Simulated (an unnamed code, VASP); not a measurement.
**Cross-check of Li5SbO5 (Li5SbO5 (C2/m)) between VASP and the unnamed code**

Aim: how closely do two programs agree when they are given the same cell, functional and k mesh? The cell is taken from a series of runs on this material, whose earlier steps may have relaxed or scaled it; both programs get it as it stands.

Program: the unnamed code. Level of theory: plane waves, with VASP 6.6.1 beside it; single point at PBEsol. Results are calculated unless marked as measured.

**1. Set-up**

The structure is monoclinic, space group C2/m (No. 12). Conventional cell: a = 9.673 Å, b = 4.029 Å, c = 5.800 Å, α = 90.00°, β = 108.95°, γ = 90.00°. Nearest to Li lie 5 O at 1.94 to 2.35 Å. Li has 4 O at 1.95 to 2.12 Å nearest. Nearest to Li lie 5 O at 2.00 to 2.22 Å. Sb has 6 O at 1.98 to 2.01 Å nearest. Nearest to O lie 5 Li at 1.94 to 2.05 Å and 1 Sb at 1.98 Å. O has 2 Sb at 2.01 Å and 4 Li at 2.22 to 2.35 Å nearest. Farther neighbours and most contacts between anions are not listed.

Coordinates:

```
Li Sb O
1.0
     4.83626   -2.01429   -0.00213
     4.83626    2.01429   -0.00213
    -1.88093    0.00000    5.48683
Li Sb O
5 1 5
Cartesian
  1.5529 0.0000 3.6041
  -0.9405 0.0000 2.7434
  5.0423 0.0000 4.7159
  2.7493 0.0000 0.7667
  6.2387 0.0000 1.8784
  0.0000 0.0000 0.0000
  -0.1504 0.0000 4.5302
  4.8363 0.0000 -0.0021
  6.8633 0.0000 3.7355
  0.9282 0.0000 1.7471
  7.9420 0.0000 0.9524
```

**2. VASP: single point, PBEsol**

With cell and atoms fixed, the geometry can't cause a difference; cores, projectors, grids and the points listed under the comparison can.

Lines of VASP's logs that name or quote its potential files are left out.

Contents of INCAR:

```
SYSTEM = Li5SbO5
PREC = Accurate
ENCUT = 650
EDIFF = 1E-06
NELM = 100
ISMEAR = -1
SIGMA = 0.01
LREAL = .FALSE.
ALGO = Normal
GGA = PS
NBANDS = 36
LORBIT = 11
LWAVE = .FALSE.
LCHARG = .FALSE.
KPAR = 8
ISIF = 2
```

Contents of POSCAR:

```
Li5SbO5
1.0
    4.8362605074     -2.0142881447     -0.0021349973
    4.8362605074      2.0142881447     -0.0021349973
   -1.8809254763      0.0000000000      5.4868251667
Li Sb O
5 1 5
Direct
    0.2883233276      0.2883233276      0.6570925799
    0.0000000000      0.0000000000      0.5000000000
    0.6885477013      0.6885477013      0.8600278146
    0.3114522987      0.3114522987      0.1399721854
    0.7116766724      0.7116766724      0.3429074201
    0.0000000000      0.0000000000      0.0000000000
    0.1450267849      0.1450267849      0.8257621711
    0.5000000000      0.5000000000      0.0000000000
    0.8420894325      0.8420894325      0.6814615106
    0.1579105675      0.1579105675      0.3185384894
    0.8549732151      0.8549732151      0.1742378289
```

Contents of KPOINTS:

```
Automatic mesh
0
Gamma
8 8 5
0 0 0
```

PAW data sets: Li_sv, Sb and O (PBE family, release 64).

Launch:

```
$ mpirun -np 8 vasp_std
```

Numbers of over 12 decimals in the logs are rounded to 6 here.

Log:

```text
[banner, memory and clock lines left out]
running    8 mpi-ranks, on    1 nodes
 distrk:  each k-point on    1 cores,    8 groups
 distr:  one band on    1 cores,    1 groups

 POSCAR found type information on POSCAR LiSbO
 POSCAR found :  3 types and      11 ions
|                                                                             |
|           W    W    AA    RRRRR   N    N  II  N    N   GGGG   !!!           |
|           W    W   A  A   R    R  NN   N  II  NN   N  G    G  !!!           |
|           W    W  A    A  R    R  N N  N  II  N N  N  G       !!!           |
|           W WW W  AAAAAA  RRRRR   N  N N  II  N  N N  G  GGG   !            |
|           WW  WW  A    A  R   R   N   NN  II  N   NN  G    G                |
|           W    W  A    A  R    R  N    N  II  N    N   GGGG   !!!           |
|                                                                             |
|     For optimal performance we recommend to set                             |
|       NCORE = 2 up to number-of-cores-per-socket                            |
|     NCORE specifies how many cores store one orbital (NPAR=cpu/NCORE).      |
|     This setting can greatly improve the performance of VASP for DFT.       |
|     The default, NCORE=1 might be grossly inefficient on modern             |
|     multi-core architectures or massively parallel machines. Do your        |
|     Unfortunately you need to use the default for GW and RPA                |
|     calculations (for HF NCORE is supported but not extensively tested      |
|     yet).                                                                   |
|                                                                             |

|                                                                             |
|               ----> ADVICE to this user running VASP <----                  |
|                                                                             |
|     You enforced a specific xc type in the INCAR file but a different       |
|     [... a line on the potential file left out ...]
|     I HOPE YOU KNOW WHAT YOU ARE DOING!                                     |
|                                                                             |

 LDA part: xc-table for (Slater+PW92), standard interpolation
 POSCAR, INCAR and KPOINTS ok, starting setup
 FFT: planning ... GRIDC
 FFT: planning ... GRID_SOFT
 FFT: planning ... GRID
 WAVECAR not read
 entering main loop
       N       E                     dE             d eps       ncg     rms          rms(c)
DAV:   1     0.462552245570E+03    0.46255E+03   -0.26523E+04  6704   0.171E+03
DAV:   2    -0.210644839341E+02   -0.48362E+03   -0.45642E+03  8156   0.424E+02
DAV:   3    -0.658793148940E+02   -0.44815E+02   -0.44531E+02  9600   0.114E+02
DAV:   4    -0.701745046220E+02   -0.42952E+01   -0.42691E+01 11688   0.303E+01
DAV:   5    -0.704888962457E+02   -0.31439E+00   -0.31434E+00  9608   0.620E+00    0.179E+01
DAV:   6    -0.619297527200E+02    0.85591E+01   -0.25136E+01  8084   0.263E+01    0.897E+00
DAV:   7    -0.618467914243E+02    0.82961E-01   -0.26653E+00  9720   0.687E+00    0.335E+00
DAV:   8    -0.617322374655E+02    0.11455E+00   -0.30601E-01  8860   0.320E+00    0.136E+00
DAV:   9    -0.617077405961E+02    0.24497E-01   -0.55372E-02  9428   0.179E+00    0.273E-01
DAV:  10    -0.617099842293E+02   -0.22436E-02   -0.10701E-02  8484   0.595E-01    0.214E-01
DAV:  11    -0.617121938714E+02   -0.22096E-02   -0.40556E-03  7424   0.343E-01    0.890E-02
DAV:  12    -0.617125260850E+02   -0.33221E-03   -0.69356E-04  8480   0.178E-01    0.328E-02
DAV:  13    -0.617126598258E+02   -0.13374E-03   -0.21800E-04  7356   0.759E-02    0.174E-02
DAV:  14    -0.617126634498E+02   -0.36240E-05   -0.21272E-05  9408   0.262E-02    0.970E-03
DAV:  15    -0.617126654702E+02   -0.20204E-05   -0.26617E-06  7104   0.917E-03    0.397E-03
DAV:  16    -0.617126661425E+02   -0.67223E-06   -0.10590E-06  5944   0.558E-03
   1 F= -.61712666E+02 E0= -.61712666E+02  d E =-.620836E-13
```

OUTCAR, selected parts (step 2):

```text
ion  position               nearest neighbor table
   1  0.288  0.288  0.657-   7 1.94  10 1.96   9 2.07   9 2.07   6 3.09   6 3.09
   2  0.000  0.000  0.500-   7 1.95  11 1.95  10 2.12   9 2.12   6 2.90   6 2.90
   3  0.689  0.689  0.860-  11 2.00   7 2.05   7 2.05   9 2.07   8 2.22   6 2.85   6 3.00   6 3.00

  LATTYP: Found a base centered monoclinic cell.
 ALAT       =     9.6725219573
 B/A-ratio  =     0.4164969909
 C/A-ratio  =     0.5996646932
 COS(beta)  =    -0.3246999733

 Subroutine GETGRP returns: Found  4 space group operations
 (whereof  4 operations were pure point group operations)

The static configuration has the point symmetry C_2h.

 Found     93 irreducible k-points:

   k-points           NKPTS =     93   k-points in BZ     NKDIM =     93   number of bands    NBANDS=     36

   dimension x,y,z NGX =    48 NGY =   48 NGZ =   48
   dimension x,y,z NGXF=    96 NGYF=   96 NGZF=   96

   ENCUT  =  650.0 eV  47.77 Ry    6.91 a.u.  10.89 10.89 12.06*2*pi/ulx,y,z

   NELECT =      50.0000    total number of electrons

 k-points in reciprocal lattice and weights: Automatic mesh
   0.00000000  0.00000000  0.00000000       0.003
   0.12500000  0.00000000 -0.00000000       0.013
   0.25000000  0.00000000 -0.00000000       0.013
   0.37500000  0.00000000 -0.00000000       0.013
   0.50000000  0.00000000 -0.00000000       0.006
   0.12500000  0.12500000 -0.00000000       0.006
   0.25000000  0.12500000 -0.00000000       0.013
   0.37500000  0.12500000 -0.00000000       0.013
   0.50000000  0.12500000 -0.00000000       0.013
[...]
-0.12500000 -0.25000000  0.40000000       0.013
  -0.12500000 -0.12500000  0.40000000       0.006

 average (electrostatic) potential at core
       1 -58.5940       2 -58.9419       3 -58.7171       4 -58.7171       5 -58.5940
       6 -88.8746       7 -70.2166       8 -70.7768       9 -70.0823      10 -70.0823
      11 -70.2166

 E-fermi :   3.0168

 k-point     1 :       0.0000    0.0000    0.0000
  band No.  band energies     occupation
    ...
     21       1.6540      2.00000
     22       2.0299      2.00000
     23       2.0542      2.00000
     24       2.1275      2.00000
     25       2.4895      2.00000
     26       5.8773      0.00000
     27       8.2236      0.00000
     28      10.8339      0.00000
     29      11.6884      0.00000
     30      12.6676      0.00000
    ...

 k-point     2 :       0.1250    0.0000   -0.0000
  band No.  band energies     occupation
    ...
     21       1.7540      2.00000
     22       1.8621      2.00000
     23       2.0057      2.00000
     24       2.1106      2.00000
     25       2.5159      2.00000
     26       6.1971      0.00000
     27       8.1857      0.00000
     28      10.7012      0.00000
     29      11.4589      0.00000
     30      12.1082      0.00000
    ...

 k-point     3 :       0.2500    0.0000   -0.0000
  band No.  band energies     occupation
    ...
     21       1.8081      2.00000
     22       1.9211      2.00000
     23       2.1039      2.00000
     24       2.1794      2.00000
     25       2.5643      2.00000
     26       6.9834      0.00000
     27       8.0150      0.00000
     28      10.4562      0.00000
     29      10.9069      0.00000
     30      11.9747      0.00000
    ...

  Total        0.0426450     -0.1885114      0.0793204      0.0000000      0.0000000      0.0226972
  in kB        0.6392377     -2.8257360      1.1889918      0.0000000      0.0000000      0.3402257
  external PRESSURE =      -0.3325022 kB  Pullay stress =       0.0000000 kB

  energy-cutoff  :      650.00
  volume of cell :      106.88
      direct lattice vectors                 reciprocal lattice vectors
     4.836260507 -2.014288145 -0.002134997     0.103401311 -0.248226651  0.035446757
     4.836260507  2.014288145 -0.002134997     0.103401311  0.248226651  0.035446757
    -1.880925476  0.000000000  5.486825167     0.000080470  0.000000000  0.182282345

 POSITION                                       TOTAL-FORCE (eV/Angst)
 -----------------------------------------------------------------------------------
      1.55287      0.00000      3.60412         0.012419      0.000000     -0.000493
     -0.94046      0.00000      2.74341         0.000000     -0.000000     -0.000000
      5.04234      0.00000      4.71588        -0.010682      0.000000     -0.010800
      2.74925      0.00000      0.76667         0.010682      0.000000      0.010800
      6.23872      0.00000      1.87843        -0.012419      0.000000      0.000493
      0.00000      0.00000      0.00000         0.000000      0.000000     -0.000000
     -0.15042      0.00000      4.53019         0.048199      0.000000     -0.017458
      4.83626      0.00000     -0.00213         0.000000      0.000000     -0.000000
      6.86335      0.00000      3.73546        -0.024896      0.000000     -0.049475
      0.92825      0.00000      1.74709         0.024896      0.000000      0.049475
      7.94202      0.00000      0.95236        -0.048199      0.000000      0.017458
 -----------------------------------------------------------------------------------
    total drift:                                0.000000      0.000000      0.000000

  FREE ENERGIE OF THE ION-ELECTRON SYSTEM (eV)
  ---------------------------------------------------
  free  energy   TOTEN  =       -61.7126661425 eV

  energy  without entropy=      -61.7126661425  energy(sigma->0) =      -61.71266614

 total charge
# of ion       s       p       d       tot
------------------------------------------
    1        2.023   0.067   0.000   2.090
    2        2.026   0.068   0.000   2.094
    3        2.025   0.071   0.000   2.096
    4        2.025   0.071   0.000   2.096
    5        2.023   0.067   0.000   2.090
    6        0.929   1.080   0.305   2.314
    7        1.548   3.502   0.000   5.050
    8        1.552   3.510   0.000   5.062
    9        1.548   3.480   0.000   5.028
   10        1.548   3.480   0.000   5.028
   11        1.548   3.502   0.000   5.050
--------------------------------------------------
tot         18.796  18.898   0.305  38.000

[... 3 further parts left out ...]
```

The run ends at a pressure of -0.03 GPa, with forces up to 0.055 eV/Å.

**3. The unnamed code: single point, PBEsol**

The unnamed code runs on its default PAW (the set named soft_2) files.

The same cell, functional, mesh and smearing now go to the unnamed code.

Contents of input.yaml:

```yaml
crystal:
  lattice:
    - [4.8362605074, -2.0142881447, -0.0021349973]
    - [4.8362605074, 2.0142881447, -0.0021349973]
    - [-1.8809254763, 0.0, 5.4868251667]
  atoms:
    - { symbol: Li, position: [0.2883233276, 0.2883233276, 0.6570925799] }
    - { symbol: Li, position: [0.0, 0.0, 0.5] }
    - { symbol: Li, position: [0.6885477013, 0.6885477013, 0.8600278146] }
    - { symbol: Li, position: [0.3114522987, 0.3114522987, 0.1399721854] }
    - { symbol: Li, position: [0.7116766724, 0.7116766724, 0.3429074201] }
    - { symbol: Sb, position: [0.0, 0.0, 0.0] }
    - { symbol: O, position: [0.1450267849, 0.1450267849, 0.8257621711] }
    - { symbol: O, position: [0.5, 0.5, 0.0] }
    - { symbol: O, position: [0.8420894325, 0.8420894325, 0.6814615106] }
    - { symbol: O, position: [0.1579105675, 0.1579105675, 0.3185384894] }
    - { symbol: O, position: [0.8549732151, 0.8549732151, 0.1742378289] }
basis:
  ecutwfc: 420
  xc_grid: 2
hamiltonian:
  xc: pbesol
kpoints:
  mp_grid: { grid: [8, 8, 5] }
scf:
  occupations: { method: fermi_dirac, width: 0.01 }
  max_iter: 80
```

Launch:

```
$ dft run input.yaml --threads 4 --pin off --max-ram 7536MiB --backend cpu --events-out ev --progress --plain --runs-dir out
```

Log:

```text
Engine: dft, aarch64-unknown-linux-gnu
Pseudopotentials: kind: paw
Pseudopotential: Li, paw, valence charge 3, recommended cutoff 420 eV (normal), Li.paw
Pseudopotential: Sb, paw, valence charge 15, recommended cutoff 420 eV (normal), Sb.paw
Pseudopotential: O, paw, valence charge 6, recommended cutoff 420 eV (normal), O.paw
Functional definition: PBEsol
  exchange = pbesol_x
  correlation = pbesol_c
Crystal: 11 atoms, lattice volume = 106.885 Å³
Basis set: ecut = 420 eV, 2093 PW (Γ), exchange–correlation on 72×72×80 points (8 copies of the dense FFT grid, shifted against one another)
Bands: 41, of which v1, the nominal top of the filled ones, is band 30 counted from 1 (29 counted from 0)
Symmetry: 4 space group operations
Space group: C2/m (ITA 12), of the structure as read, at distance tolerance 4.7e-5 Å
k-points: 93 of 320
Non-local potential: Li, projectors of the file, l = 0: 3, l = 1: 2, l = 2: 1
Non-local potential: Sb, projectors of the file, l = 0: 2, l = 1: 2, l = 2: 2, l = 3: 2
Non-local potential: O, projectors of the file, l = 0: 2, l = 1: 2, l = 2: 1
PAW form: soft (Blöchl's): semilocal exchange-correlation on the pseudo side does not see the compensation charge
PAW frozen core: Sb, regenerated for the run's functional, and the local potential with it (the file was generated under x = pbe(κ = 0.804, μ = 0.219515), c = pbe(β = 0.066725))
PAW frozen core: O, regenerated for the run's functional, and the local potential with it (the file was generated under x = pbe(κ = 0.804, μ = 0.219515), c = pbe(β = 0.066725))
PAW one-centre angular grid: Li, 110 points (default); XC on 64 Gauss nodes
PAW one-centre angular grid: Sb, 590 points (default); XC on 64 Gauss nodes
PAW one-centre angular grid: O, 110 points (default); XC on 64 Gauss nodes
Initial density: superposition of atomic densities (neutral atoms: chi_scale 0, normalization atom), corrected by the library's trained network
Initial wavefunctions: pseudopotential atomic-orbital guess
Functional: x = pbesol(κ = 0.804, μ = 0.123457), c = pbesol(β = 0.046)
SCF iter   1: F=—  HF=-10235.663820 eV  |F-HF|=—  |Δ(HF+E_count)|=         —  Δρ=1.30e-2  dr2=1.41e-1  ethr=1.77e-3  ⟨swp⟩=7.5  Hψ=18864  notcnv=0  defer=39
preconditioner: auto → Resta (q_TF=auto, 2.478 Å⁻¹)  ε∞=3.3  [insulator: Δε(μ)=3.034 eV  Ē_g=14.962 eV  σ=0.010 eV  W_gap=1.00  n_scr=24 (ndim 8)  ℏωp=22.7 eV  f_vac=0.089  D(μ)=0.00/eV (n_scr^D=0)  ε∞_Penn≈3.3]
SCF iter   2: F=—  HF=-10235.621420 eV  |F-HF|=—  |Δ(HF+E_count)|=   4.24e-2  Δρ=2.32e-3  dr2=2.26e-3  ethr=2.35e-4  ⟨swp⟩=2.0  Hψ=6194  notcnv=0  defer=520
SCF iter   3: F=—  HF=-10235.620605 eV  |F-HF|=—  |Δ(HF+E_count)|=   8.15e-4  Δρ=9.40e-4  dr2=4.99e-4  ethr=3.77e-6  ⟨swp⟩=2.1  Hψ=6526  notcnv=0  defer=334
automatic band count: iteration 3 solves 39 bands in place of 41: the levels show a gap, and the empty bands left out lie too high to hold charge; the band table lists the bands solved (type scf.n_extra_bands for more)
SCF iter   4: F=—  HF=-10235.620583 eV  |F-HF|=—  |Δ(HF+E_count)|=   2.22e-5  Δρ=5.09e-4  dr2=2.19e-4  ethr=8.31e-7  ⟨swp⟩=2.0  Hψ=6574  notcnv=0  defer=334
SCF iter   5: F=—  HF=-10235.620551 eV  |F-HF|=—  |Δ(HF+E_count)|=   3.20e-5  Δρ=1.16e-4  dr2=1.22e-5  ethr=3.65e-7  ⟨swp⟩=2.0  Hψ=4602  notcnv=0  defer=334
SCF iter   6: F=—  HF=-10235.620598 eV  |F-HF|=—  |Δ(HF+E_count)|=   4.77e-5  Δρ=3.02e-5  dr2=8.93e-7  ethr=2.03e-8  ⟨swp⟩=2.0  Hψ=4555  notcnv=0  defer=334
SCF iter   7: F=—  HF=-10235.620599 eV  |F-HF|=—  |Δ(HF+E_count)|=   4.04e-7  Δρ=2.14e-5  dr2=4.23e-7  ethr=1.78e-10  ⟨swp⟩=3.0  Hψ=8566  notcnv=0
SCF iter   8: F=-10235.620599 eV  HF=-10235.620599 eV  |F-HF|=1.66e-8  |Δ(HF+E_count)|=   1.05e-8  Δρ=3.18e-6  dr2=1.47e-8  ethr=1.78e-10  ⟨swp⟩=1.0  Hψ=8526  notcnv=0
SCF 1 converged in 8 iterations: F = -10235.620599 eV  dr2 = 1.47e-8
  greatest PAW one-centre occupation: 1.000 electrons in one spin orbital (limit 2), on the Li atom at site 3 (counted from 0), in its partial waves of l = 0
SCF converged after 8 iterations
Free energy (F): -10235.620599 eV
Harris-Foulkes:  -10235.620599 eV  (|F-HF|=1.66e-8)
Internal energy: -10235.620599 eV  (E = F + TS)
E sigma→0 (E₀):  -10235.620599 eV
Fermi energy:    6.579445 eV
--- Per-component energies (eV) ---
  E_band       = -634.627340
  E_kinetic    = 1204.000729
  E_local      = -4519.558803  (includes V_loc(G=0)·N_el)
  E_nonlocal   = 450.277519
  E_hartree    = 1809.585467
  E_xc         = -560.089778
  E_vxc        = -640.342898  (∫ρ·V_xc dr)
  E_paw        = -5369.884269  (= ΣΔE_a)
  E_vpaw       = -748.188772  (= ΣTr[D̂ρ^β])
  E_aug_tail   = 0.012292  (compensation charges beyond the density's cutoff)
  E_ewald      = -3250.472051
  E_core_change = 0.508297  (= ΣΔE_core)
  E_smearing   = -0.000000  (= −TS)
  E_closure    = 0.000000  (closes the sum)
  Σ components = -10235.620599   (vs F -10235.620599, Δ=0.00e0)
```

The job ended after 14 s (4 threads of Arm Neoverse N1, shared host; peak memory 0.59 GiB).

**4. Side by side**

Known differences besides the PAW data sets themselves: the data sets hold 60 valence electrons in the unnamed code (default PAW (the set named soft_2) files) and 50 in VASP; the cutoff is 420 eV in the unnamed code and 650 eV in VASP; the unnamed code makes its cores anew for this functional, VASP keeps those of its PBE data sets; VASP leaves aspherical gradient terms in its spheres out (LASPH is not set), the unnamed code keeps them. Total energies have different zeros and are not compared.

Compared:

| quantity | unnamed code | VASP | difference |
| --- | --- | --- | --- |
| gap on the k mesh (eV) | 3.134 | 3.105 | +0.030 |

**5. Further runs**

How far does this hang on the set-up? Further runs change one program's set-up at a time, as the table lists.

| run | difference in gap on the k mesh (eV) |
| --- | --- |
| as above | 0.030 |
| VASP with the data sets Li_sv_GW, Sb_d_GW and O_GW and a cutoff of 700 eV | 0.019 |
| VASP with the data sets Li_sv, Sb and O_h and a cutoff of 1230 eV | 0.019 |

**6. Results**

```json
{"difference in gap on the k mesh (single point, PBEsol)": "0.030 eV"}
```

**Reading.** The difference in gap on the k mesh is 0.030 eV (single point, PBEsol), within the 0.08 eV picked in this series as the mark of a large difference. For single point, PBEsol: VASP with the data sets Li_sv_GW, Sb_d_GW and O_GW and a cutoff of 700 eV cuts the difference in gap on the k mesh from 0.030 to 0.019 eV; whether that points to the cause isn't shown. How closely two codes agree says nothing of how well the functional describes the real material.

[Lines on the potential files, build, host, timing and source positions are cut from VASP's logs without a mark.]

[Logs are printed without paths, hosts, clocks, repeated set-up lines and the standing remarks that a program may print on its own settings, such as how far it seeks lower states.]

[Hosts, paths, dates, database ids (printed as entryN), source tags and the programs' standing remarks are cut or masked in the printed files.]
